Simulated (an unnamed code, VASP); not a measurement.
# BN in two plane-wave programs, part 2 of 2

One calculation is typed for both programs; each brings its own data sets. How far apart do they land? The cell is taken from a series of runs on this material, whose earlier steps may have relaxed, scaled, displaced or heated it; both programs get it as it stands.

VASP 6.6.1 and the unnamed code.

So far: Set-up; the unnamed code: zone-centre phonons, PBE, pair 1; VASP: zone-centre phonons, PBE, pair 1; Comparison.

## Step 5: unnamed code: zone-centre phonons, PBE, pair 2

Level of this step: the unnamed code beside VASP: Kohn-Sham DFT, plane waves, PBE (unnamed code).

Second derivatives magnify differences that forces hide, and they need a tight electronic threshold. The cell compared in this pair holds 12.18 Å³, against 12.09 Å³ for the pair before.

The cell is taken from a series of runs on this material, whose earlier steps may have relaxed, scaled, displaced or heated it; both programs get it as it stands.

input.yaml reads:

```yaml
crystal:
  lattice:
    - [0.0271428368, 1.8392612764, 1.8004857234]
    - [1.8392612764, 0.0271428368, 1.8004857234]
    - [1.8664041133, 1.8664041133, 1.0e-10]
  atoms:
    - { symbol: B, position: [5.16197e-05, 5.16197e-05, -5.16197e-05] }
    - { symbol: "N", position: [0.2499483803, 0.2499483803, 0.2500516197] }
kpoints:
  mp_grid: { grid: [12, 12, 12] }
hamiltonian:
  xc: pbe
  pseudopotentials: { kind: paw, paw: { folder: soft_1 } }
scf:
  occupations: { method: fixed }
output:
  eigenvalues: true
phonons:
  method: dfpt
```

On the command line:

```sh
$ dft run input.yaml --threads 4 --pin off --max-ram 10240MiB --backend cpu --events-out ev --progress --plain --runs-dir out
```

Numbers of over 12 decimals in the logs are rounded to 6 here.

Output:

```text
[...]
Crystal: 2 atoms, lattice volume = 12.179 Å³
Basis set: ecut = 420 eV, 259 PW (Γ), exchange–correlation on 36×36×36 points (8 copies of the dense FFT grid, shifted against one another)
Bands: 8, of which v1, the nominal top of the filled ones, is band 4 counted from 1 (3 counted from 0)
Symmetry: 4 space group operations
k-points: 476 of 1728 (irreducible under 2 space group operations, time reversal used)
[...]
SCF converged after 8 iterations
Free energy (F): -542.252776 eV
[...]
Internal energy: -542.252776 eV  (E = F + TS)
E sigma→0 (E₀):  -542.252776 eV
Fermi energy:    10.805505 eV
[...]
--- Band table (eV; the first three rows and the last of 476) ---
[...]
ASR residual: 1.768e-4 → 0.000e0 eV/Å²; symmetrization residual: 4.873e-7 eV/Å²
  ASR residual per site (eV/Å²): 2.40e-5 1.77e-4
  Γ frequencies (cm⁻¹): 0.00 0.00 0.00 944.85 1005.59 1034.56
[...]
```

Elapsed: 17 s, on 4 threads of Intel Xeon at 2.50GHz (Skylake/Cascade Lake), shared host; peak memory 0.44 GiB.

## Step 6: VASP: zone-centre phonons, PBE, pair 2

The same cell, functional and mesh now go to VASP, with its own data sets.

INCAR reads:

```
SYSTEM = BN
PREC = Accurate
ENCUT = 600
EDIFF = 1E-08
NELM = 120
ISMEAR = 0
SIGMA = 0.01
LREAL = .FALSE.
ALGO = Normal
GGA = PE
NBANDS = 10
LORBIT = 11
LWAVE = .FALSE.
LCHARG = .FALSE.
ISIF = 2
IBRION = 8
LASPH = .TRUE.
GGA_COMPAT = .FALSE.
EFERMI = MIDGAP
KPAR = 2
```

POSCAR reads:

```
BN
1.0
    0.0271428368      1.8392612764      1.8004857234
    1.8392612764      0.0271428368      1.8004857234
    1.8664041133      1.8664041133      0.0000000001
B N
1 1
Direct
    0.0000516197      0.0000516197      0.9999483803
    0.2499483803      0.2499483803      0.2500516197
```

KPOINTS reads:

```
Automatic mesh
0
Gamma
12 12 12
0 0 0
```

Potentials, in the order of the species: B and N (PBE family, release 64).

On the command line:

```sh
$ mpirun -np 2 vasp_std
```

Output:

```text
[... set-up lines as in an earlier step ...]
 entering main loop
       N       E                     dE             d eps       ncg     rms          rms(c)
DAV:   1     0.142929095882E+02    0.14293E+02   -0.54382E+03  5696   0.887E+02
DAV:   2    -0.177151806840E+02   -0.32008E+02   -0.30922E+02  6790   0.194E+02
DAV:   3    -0.183504866342E+02   -0.63531E+00   -0.63411E+00  6634   0.240E+01
DAV:   4    -0.183514995730E+02   -0.10129E-02   -0.10129E-02  6186   0.101E+00
[...]
DAV:  11    -0.174280770209E+02   -0.52883E-05   -0.91024E-06  6660   0.267E-02    0.933E-03
DAV:  12    -0.174280771329E+02   -0.11201E-06   -0.16079E-06  6226   0.978E-03    0.795E-04
DAV:  13    -0.174280771419E+02   -0.90355E-08   -0.36949E-08  6352   0.198E-03
   1 F= -.17428077E+02 E0= -.17428077E+02  d E =0.000000E+00
 Linear response reoptimize wavefunctions to high precision
DAV:   1    -0.174280771596E+02   -0.17734E-07   -0.37550E-09  6308   0.538E-04
DAV:   2    -0.174280771596E+02   -0.99476E-11   -0.26922E-11  3468   0.631E-05
 Linear response DOF=           4
 Linear response progress:
[...]
RMM:   9    -0.230006226856E+00    0.12130E-06    0.50480E-09 29606   0.599E-05    0.358E-06
RMM:  10    -0.230006242976E+00   -0.16120E-07    0.13324E-08 28214   0.163E-05    0.936E-07
RMM:  11    -0.230006244377E+00   -0.14014E-08    0.44533E-08 26225   0.140E-05    0.266E-07
 first order change of Fermi-energy   0.10553E-03
 force on displaced ion       2 direction 1 : -22.253   2.015  -0.001
 Linear response progress:
  Degree of freedom:   4/  4
       N       E                     dE             d eps       ncg     rms          rms(c)
RMM:   1    -0.231180643553E+00   -0.23118E+00    0.12465E-01 11626   0.334E+00
RMM:   2    -0.226783202138E+00    0.43974E-02   -0.24745E-03  8551   0.544E-01    0.212E-01
RMM:   3    -0.227929725214E+00   -0.11465E-02   -0.34088E-04  8289   0.150E-01    0.116E-01
RMM:   4    -0.230010650414E+00   -0.20809E-02   -0.32718E-04  8034   0.148E-01    0.242E-02
[...]
RMM:   8    -0.230082049917E+00    0.51258E-07   -0.78445E-10  9215   0.170E-04    0.284E-05
RMM:   9    -0.230082015041E+00    0.34877E-07   -0.88121E-10  9470   0.596E-05    0.419E-06
RMM:  10    -0.230082007858E+00    0.71828E-08   -0.73218E-10  9321   0.209E-05    0.144E-06
 first order change of Fermi-energy   0.51876E+00
 force on displaced ion       2 direction 3 :   0.000   0.000 -22.901
 Linear response finished
```

Hardware: 2 MPI ranks of Intel Xeon Platinum 8375C at 2.90GHz (Ice Lake), shared host.

OUTCAR, selected parts (step 6):

```text
  Total       -0.9026042     -0.9026042      0.0049662     -0.9153859     -0.0000000     -0.0000000
  in kB     -118.7397074   -118.7397074      0.6533113   -120.4211782     -0.0000000     -0.0000000
  external PRESSURE =     -78.9420345 kB  Pullay stress =       0.0000000 kB

 POSITION                                       TOTAL-FORCE (eV/Angst)
 -----------------------------------------------------------------------------------
      1.86640      1.86640      0.00019        -0.000000     -0.000000      0.007429
      0.93320      0.93320      0.90006         0.000000      0.000000     -0.007429
 -----------------------------------------------------------------------------------
    total drift:                                0.000000      0.000000     -0.000030

[... 1 part as in an earlier step ...]

[... 1 further part left out ...]
```

## Step 7: Side by side

The two programs side by side:

```tsv
quantity	unnamed code	VASP	difference
optical mode 1 (cm⁻¹)	944.9	949.8	-0.52 %
optical mode 2 (cm⁻¹)	1005.6	1010.3	-0.47 %
optical mode 3 (cm⁻¹)	1034.6	1040.0	-0.53 %
```

Modes are paired by rising frequency, not by their patterns, so a pair may set unlike modes beside each other; they are those without the splitting of longitudinal modes.

## Step 8: VASP: zone-centre phonons, PBE, pair 3

Second derivatives magnify differences that forces hide, and they need a tight electronic threshold. The cell compared in this pair holds 11.61 Å³, against 12.18 Å³ for the pair before.

INCAR, as its differences from that of step 6:

```diff
@@ -16,2 +16,3 @@
 IBRION = 8
+LEPSILON = .TRUE.
 LASPH = .TRUE.
```

POSCAR reads:

```
BN
1.0
    0.0000000000      1.8268029306      1.7395611152
    1.8268029306      0.0000000000      1.7395611152
    1.8268029306      1.8268029306      0.0000000000
B N
1 1
Direct
    0.0000000000      0.0000000000      0.0000000000
    0.2500000000      0.2500000000      0.2500000000
```

KPOINTS is that of step 6.

On the command line:

```sh
$ mpirun -np 2 vasp_std
```

Output:

```text
[... set-up lines as in an earlier step ...]
 entering main loop
       N       E                     dE             d eps       ncg     rms          rms(c)
DAV:   1     0.143499024442E+02    0.14350E+02   -0.55417E+03  3324   0.894E+02
DAV:   2    -0.177900055302E+02   -0.32140E+02   -0.31162E+02  3908   0.197E+02
DAV:   3    -0.184019649984E+02   -0.61196E+00   -0.61074E+00  3852   0.236E+01
DAV:   4    -0.184028630974E+02   -0.89810E-03   -0.89807E-03  3596   0.964E-01
[...]
DAV:  11    -0.174104070903E+02   -0.48240E-05   -0.83304E-06  3858   0.256E-02    0.942E-03
DAV:  12    -0.174104071276E+02   -0.37324E-07   -0.15421E-06  3724   0.959E-03    0.643E-04
DAV:  13    -0.174104071282E+02   -0.61766E-09   -0.25743E-08  3670   0.169E-03
   1 F= -.17410407E+02 E0= -.17410407E+02  d E =0.000000E+00
 Linear response reoptimize wavefunctions to high precision
DAV:   1    -0.174104071454E+02   -0.17230E-07   -0.26498E-09  3586   0.477E-04
DAV:   2    -0.174104071454E+02    0.16371E-10   -0.99858E-12  1982   0.384E-05
 Linear response G [H, r] |phi>, progress :
  Direction:   1
[...]
RMM:  11    -0.230980939024E+00   -0.81457E-08   -0.31490E-09 14276   0.189E-05    0.200E-07
 first order change of Fermi-energy   0.35864E-04
 force on displaced ion       2 direction 1 : -24.667   0.000  -0.000
 Born effective charge ion    2 direction 1 :  -1.951   0.000   0.000
 Linear response progress:
  Degree of freedom:   4/  4
       N       E                     dE             d eps       ncg     rms          rms(c)
RMM:   1    -0.232565757943E+00   -0.23257E+00    0.11276E-01 11568   0.333E+00
RMM:   2    -0.227622134188E+00    0.49436E-02   -0.24103E-03  8568   0.543E-01    0.220E-01
RMM:   3    -0.228794764239E+00   -0.11726E-02   -0.36939E-04  8250   0.157E-01    0.119E-01
RMM:   4    -0.230983076414E+00   -0.21883E-02   -0.35150E-04  8003   0.155E-01    0.249E-02
[...]
RMM:   8    -0.231081192970E+00   -0.29465E-06   -0.12779E-09  8760   0.752E-05    0.283E-05
RMM:   9    -0.231081093811E+00    0.99160E-07   -0.12974E-09  9433   0.591E-05    0.293E-06
RMM:  10    -0.231081102149E+00   -0.83381E-08   -0.11735E-09  8910   0.200E-05    0.111E-06
 first order change of Fermi-energy   0.93104E-03
 force on displaced ion       2 direction 3 :   0.000   0.000 -25.912
 Born effective charge ion    2 direction 3 :   0.000   0.000  -1.818
 Born effective charges drift removed
 Linear response finished
```

From OUTCAR (step 8):

```text
  Total        0.0179832      0.0179832      2.0813886      0.0000000      0.0000000      0.0000000
  in kB        2.4815552      2.4815552    287.2173442      0.0000000      0.0000000      0.0000000
  external PRESSURE =      97.3934849 kB  Pullay stress =       0.0000000 kB

 POSITION                                       TOTAL-FORCE (eV/Angst)
 -----------------------------------------------------------------------------------
      0.00000      0.00000      0.00000        -0.000000     -0.000000      0.000000
      0.91340      0.91340      0.86978         0.000000      0.000000     -0.000000
 -----------------------------------------------------------------------------------
    total drift:                                0.000000      0.000000     -0.000000

 MACROSCOPIC STATIC DIELECTRIC TENSOR (including local field effects in DFT)
 ------------------------------------------------------
           4.675511     0.000000     0.000000
          -0.000000     4.675511     0.000000
           0.000000     0.000000     4.456326
 ------------------------------------------------------

 MACROSCOPIC STATIC DIELECTRIC TENSOR IONIC CONTRIBUTION
 ------------------------------------------------------
           2.405316     0.000000    -0.000000
          -0.000000     2.405316    -0.000000
          -0.000000    -0.000000     1.989563
 ------------------------------------------------------

[... 2 further parts left out ...]
```

## Step 9: unnamed code: zone-centre phonons, PBE, pair 3

The same cell, functional and mesh now go to the unnamed code, which takes its cutoff from its data sets.

The cell is taken from a series of runs on this material, whose earlier steps may have relaxed, scaled, displaced or heated it; both programs get it as it stands.

input.yaml, the sections that differ from step 5:

```yaml
crystal:
  lattice:
    - [0.0, 1.8268029306, 1.7395611152]
    - [1.8268029306, 0.0, 1.7395611152]
    - [1.8268029306, 1.8268029306, 0.0]
  atoms:
    - { symbol: B, position: [0.0, 0.0, 0.0] }
    - { symbol: "N", position: [0.25, 0.25, 0.25] }
phonons:
  method: dfpt
  dielectric: true
  rigid_motions: translations
# kpoints, hamiltonian, scf, output: as in step 5
```

On the command line:

```sh
$ dft run input.yaml --threads 4 --pin off --max-ram 10240MiB --backend cpu --events-out ev --progress --plain --runs-dir out
```

Output:

```text
[...]
Crystal: 2 atoms, lattice volume = 11.611 Å³
Basis set: ecut = 420 eV, 225 PW (Γ), exchange–correlation on 36×36×36 points (8 copies of the dense FFT grid, shifted against one another)
Bands: 8, of which v1, the nominal top of the filled ones, is band 4 counted from 1 (3 counted from 0)
Symmetry: 8 space group operations
k-points: 868 of 1728 (irreducible under 1 space group operation, time reversal used)
[...]
optical modes at Γ + LO–TO along q̂ = [1.0000, 0.0000, 0.0000]:
      ω (cm⁻¹)  modes    IR ((D/Å)²/amu)
[...]
optical modes at Γ + LO–TO along q̂ = [0.0000, 1.0000, 0.0000]:
      ω (cm⁻¹)  modes    IR ((D/Å)²/amu)
[...]
1070.60      1            12.5432
       1286.81      1            14.4393
  optical modes at Γ + LO–TO along q̂ = [0.0000, 0.0000, 1.0000]:
      ω (cm⁻¹)  modes    IR ((D/Å)²/amu)
       1043.39      2            28.8785
       1289.61      1            12.5432
[key lines of the parts left out:]
SCF converged after 8 iterations
Free energy (F): -542.237221 eV
Fermi energy:    11.752587 eV
```

Wall time 34 s (4 threads of Intel Xeon at 2.50GHz (Skylake/Cascade Lake), shared host); peak memory 0.59 GiB.

## Step 10: Comparison

Both answers:

```tsv
quantity	unnamed code	VASP	difference
ε∞ xx	4.68	4.68	+0.02 %
ε∞ yy	4.68	4.68	+0.02 %
ε∞ zz	4.46	4.46	+0.03 %
Born charge of B1 (mean of the diagonal) (e)	1.91	1.91	0.00
Born charge of N2 (mean of the diagonal) (e)	-1.91	-1.91	0.00
optical mode 1 to 2 (cm⁻¹)	1043.4	1048.6	-0.49 %
optical mode 3 (cm⁻¹)	1070.6	1074.7	-0.38 %
```

Modes are paired by rising frequency, not by their patterns, so a pair may set unlike modes beside each other; they are those without the splitting of longitudinal modes.

## Step 11: What came out

| Property | Result |
| --- | --- |
| r.m.s. difference of the optical zone-centre modes, each program's sorted by frequency (zone-centre phonons, PBE, pair 1) | 5.1 cm⁻¹ |
| difference in optical mode 3 (zone-centre phonons, PBE, pair 1) | -0.5 % |
| r.m.s. difference of the optical zone-centre modes, each program's sorted by frequency (zone-centre phonons, PBE, pair 2) | 5.1 cm⁻¹ |
| difference in optical mode 3 (zone-centre phonons, PBE, pair 2) | -0.5 % |
| r.m.s. difference of the optical zone-centre modes, each program's sorted by frequency (zone-centre phonons, PBE, pair 3) | 4.9 cm⁻¹ |

The r.m.s. difference of the optical zone-centre modes, each program's sorted by frequency is 5.1 cm⁻¹ (zone-centre phonons, PBE, pair 1). Among the rows given in per cent, the largest difference of the zone-centre phonons, PBE, pair 1 pair is in optical mode 3, -0.5 %. Among the rows given in per cent, the largest difference of the zone-centre phonons, PBE, pair 2 pair is in optical mode 3, -0.5 %. 1 further pair of this series is not shown here. How closely two codes agree says nothing of how well the functional describes the real material.

[Lines on the potential files, build, host, timing and source positions are cut from VASP's logs without a mark.]

[Logs are printed without paths, hosts, clocks, repeated set-up lines and the standing remarks that a program may print on its own settings, such as how far it seeks lower states.]

[Hosts, paths, dates, database ids (printed as entryN), source tags and the programs' standing remarks are cut or masked in the printed files.]

[VASP runs that did not converge can be left out without a line of their own.]
